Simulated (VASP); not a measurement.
# YSi2 (P6/mmm) in VASP: further runs, part 2 of 2

VASP 6.6.1. The steps go on from the part before.

**3. Single point, PBEsol (17.11 Å³/atom)**

Contents of INCAR:

```
PREC     = Accurate       # precision mode
ENCUT    = 520            # plane-wave cutoff, eV
EDIFF    = 1E-6           # SCF threshold, eV
ISMEAR   = 1              # smearing method
SIGMA    = 0.35           # smearing width, eV
LREAL    = False          # projectors in reciprocal space
LASPH    = True           # aspherical terms in the spheres
NELM     = 60             # most SCF steps
ALGO     = Normal         # electronic algorithm
ISIF     = 2              # what is computed and relaxed
LWAVE    = False          # write WAVECAR
LCHARG   = False          # write CHGCAR
GGA      = PS             # functional
NBANDS   = 16             # bands
```

Contents of KPOINTS:

```
regular mesh
0
Gamma
  12 12 12
```

Contents of POSCAR:

```
YSi2
1.0
    3.9116456184      0.0000000000      0.0000000000
   -1.9558228092      3.3875844762      0.0000000000
    0.0000000000      0.0000000000      3.8725291622
Y Si
1 2
Direct
    0.0000000000      0.0000000000      0.0000000000
    0.3333333333      0.6666666667      0.5000000000
    0.6666666667      0.3333333333      0.5000000000
```

Potentials or basis: VASP PAW PBE potentials, release 64 (Y_sv, Si).

Command:

```
$ cat potpaw_PBE.64/Y_sv/POTCAR potpaw_PBE.64/Si/POTCAR > POTCAR
$ mpirun -np 1 vasp_std > vasp.out
```

OUTCAR:

```text
PREC = Accurate
   ENCUT = 520
   EDIFF = 1E-6
   ISMEAR = 1
   LREAL = False
   LASPH = True
   NELM = 60
   ISIF = 2
   GGA = PS

 ion  position               nearest neighbor table
   1  0.000  0.000  0.000-   2 2.97   3 2.97   2 2.97   3 2.97   3 2.97   3 2.97   2 2.97   2 2.97
                             3 2.97   3 2.97   2 2.97   2 2.97
   2  0.333  0.667  0.500-   3 2.26   3 2.26   3 2.26   1 2.97   1 2.97   1 2.97   1 2.97   1 2.97
                             1 2.97
   3  0.667  0.333  0.500-   2 2.26   2 2.26   2 2.26   1 2.97   1 2.97   1 2.97   1 2.97   1 2.97
                             1 2.97

  LATTYP: Found a hexagonal cell.
 ALAT       =     3.9116456184
 C/A-ratio  =     0.9900000000

  Lattice vectors:

 A1 = (   3.9116456184,   0.0000000000,   0.0000000000)
 A2 = (  -1.9558228092,   3.3875844762,   0.0000000000)
 A3 = (   0.0000000000,   0.0000000000,   3.8725291622)

Analysis of symmetry for initial positions (statically):
=====================================================================
 Subroutine PRICEL returns:
 Original cell was already a primitive cell.

 Routine SETGRP: Setting up the symmetry group for a
 hexagonal supercell.
[... 166 lines left out ...]
  free energy    TOTEN  =       -20.02372401 eV

  energy without entropy =      -20.01755083  energy(sigma->0) =      -20.02166628

 E-fermi :   8.0346     XC(G=0): -11.1220

 val. band max:        8.0189773937   @ k =   0.3333   0.0833   0.5000
 cond. band min:       8.0474004218   @ k =   0.0000   0.0000   0.1667
 fundamental gap:      0.0284230282
 Fermi energy:         8.0346286316

 k-point     1 :       0.0000    0.0000    0.0000
  band No.  band energies     occupation
      1     -34.1878      2.00000
      2     -14.2952      2.00000
      3     -14.2249      2.00000
      4     -14.2249      2.00000
      5      -4.7741      2.00000
      6       4.3579      2.00000
[... 433 lines left out ...]
      3     -14.2778      2.00000
      4     -14.2700      2.00000
      5      -3.2616      2.00000
      6       0.5019      2.00000
[... 8 lines left out ...]
     15      13.2075     -0.00000
     16      13.7269     -0.00000

 [... further k-points ...]
[... 5 lines left out ...]
  --------------------------------------------------------------------------------------
  -------------------------------------------------------------------------------------
  Total        3.8547566      3.8547566      1.9223888      0.0000000      0.0000000      0.0000000
  in kB      120.3547421    120.3547421     60.0215870      0.0000000      0.0000000      0.0000000
  external PRESSURE =     100.2436904 kB  Pullay stress =       0.0000000 kB

 VOLUME and BASIS-vectors are now :
 -----------------------------------------------------------------------------
  energy-cutoff  :      520.00
  volume of cell :       51.32
      direct lattice vectors                 reciprocal lattice vectors
     3.911645618  0.000000000  0.000000000     0.255646881  0.147597795  0.000000000
    -1.955822809  3.387584476  0.000000000     0.000000000  0.295195591  0.000000000
     0.000000000  0.000000000  3.872529162     0.000000000  0.000000000  0.258229172

 POSITION                                       TOTAL-FORCE (eV/Angst)
 -----------------------------------------------------------------------------------
      0.00000      0.00000      0.00000        -0.000000      0.000000     -0.000000
     -0.00000      2.25839      1.93626        -0.000000      0.000000     -0.000000
      1.95582      1.12919      1.93626         0.000000      0.000000      0.000000
 -----------------------------------------------------------------------------------
    total drift:                                0.000000     -0.000000      0.000000

  FREE ENERGIE OF THE ION-ELECTRON SYSTEM (eV)
  ---------------------------------------------------
  free  energy   TOTEN  =       -20.0237240072 eV

  energy  without entropy=      -20.0175508328  energy(sigma->0) =      -20.02166628
```

stdout:

```text
POSCAR found type information on POSCAR Y Si
 POSCAR found :  2 types and       3 ions
 scaLAPACK will be used
 -----------------------------------------------------------------------------
|                                                                             |
|                                                                             |
|     You enforced a specific xc type in the INCAR file but a different       |
|     I HOPE YOU KNOW WHAT YOU ARE DOING!                                     |
|                                                                             |
 -----------------------------------------------------------------------------

 LDA part: xc-table for (Slater+PW92), standard interpolation
 POSCAR, INCAR and KPOINTS ok, starting setup
 FFT: planning ... GRIDC
 FFT: planning ... GRID_SOFT
 FFT: planning ... GRID
 WAVECAR not read
 entering main loop
```

Run time: 3.2 min. Hardware: 1 thread of Intel Xeon 8259CL, shared host; peak memory 0.27 GiB.

Results:

```
Free energy            : -20.0237 eV
Pressure               : 10.0 GPa
Band gap on the k mesh : zero (an odd number of electrons rules out a gap without spin polarisation)
```

Caveat: the stress differs along the axes, from 6 to 12 GPa; so wide a smearing shifts energies and pressures; the PAW data sets were made with another functional, which shifts forces and pressure a little.

**4. Single point, PBEsol (17.10 Å³/atom)**

Contents of INCAR:

```
SYSTEM = YSi2
PREC = Accurate
ENCUT = 520
EDIFF = 1E-6
ISMEAR = 1
SIGMA = 0.35
LREAL = .False.
LASPH = .True.
NELM = 80
ALGO = Normal
ISIF = 2
LWAVE = .False.
LCHARG = .True.
GGA = PS
LELF = .True.
LVHAR = .True.
NBANDS = 16
```

Contents of KPOINTS:

```
regular mesh
0
Gamma
  12 12 12
  0 0 0
```

Contents of POSCAR:

```
YSi2
1.0
    3.9910184106      0.0000000000      0.0000000000
   -1.9955092053      3.4563233305      0.0000000000
    0.0000000000      0.0000000000      3.7200282605
Y Si
1 2
Direct
    0.0000000000      0.0000000000      0.0000000000
    0.3333333333      0.6666666667      0.5000000000
    0.6666666667      0.3333333333      0.5000000000
```

Command:

```
$ cat potpaw_PBE.64/Y_sv/POTCAR potpaw_PBE.64/Si/POTCAR > POTCAR
$ mpirun -np 1 vasp_std > vasp.out
```

It took 3 min on 1 thread of Intel Xeon 8259CL, shared host; peak memory 0.26 GiB.

Results (log left out):

```yaml
Free_energy: -20.0532 eV
Pressure: 8.8 GPa
Band_gap_on_the_k_mesh: zero (an odd number of electrons rules out a gap without spin polarisation)
```

Stress tensor (GPa, compression positive):
```
8.38 0.00 0.00
0.00 8.38 0.00
0.00 0.00 9.65
```

Levels at points of the mesh, in eV from the Fermi level:
```
           k point  band 8  band 9  band 10  band 11  band 12  band 13
(0.00, 0.00, 0.00)   -1.78   -1.66    -1.16     1.03     1.03     2.82
(0.50, 0.00, 0.00)   -2.99   -2.28     1.37     1.73     2.86     3.25
(0.00, 0.00, 0.50)   -2.65   -1.56    -1.56     0.36     0.36     0.41
(0.50, 0.00, 0.50)   -3.76   -3.40    -0.11     3.81     3.88     4.14
```

Caveat: the cell stands under pressure; so wide a smearing shifts energies and pressures; the PAW data sets were made with another functional, which shifts forces and pressure a little.

**5. The runs side by side**

| cell | gap on the mesh (eV) | pressure (GPa) |
| --- | --- | --- |
| a = 4.072, b = 4.072, c = 3.573 Å, angles 90.0, 90.0, 120.0°, 3 atoms | none | 7.9 |
| a = 3.912, b = 3.912, c = 3.873 Å, angles 90.0, 90.0, 120.0°, 3 atoms | none | 10.0 |
| a = 3.991, b = 3.991, c = 3.720 Å, angles 90.0, 90.0, 120.0°, 3 atoms | none | 8.8 |

Alike in all rows: task single point; level PBEsol; potentials or basis VASP PAW PBE potentials, release 64 (Y_sv, Si); no spin polarisation; k mesh 12 × 12 × 12; cutoff (eV) 520; smearing methfessel-paxton 0.35 eV.

Caveats: so wide a smearing shifts energies and pressures; the PAW data sets were made with another functional, which shifts forces and pressure a little; the stress differs along the axes, from 5 to 13 GPa (at least some runs); the stress differs along the axes, from 6 to 12 GPa (at least some runs); the cell stands under pressure (at least some runs).

Absolute energies hang on the potentials; compare differences alone.

The gap in the log of VASP goes by the Fermi energy; the results here count the filled bands.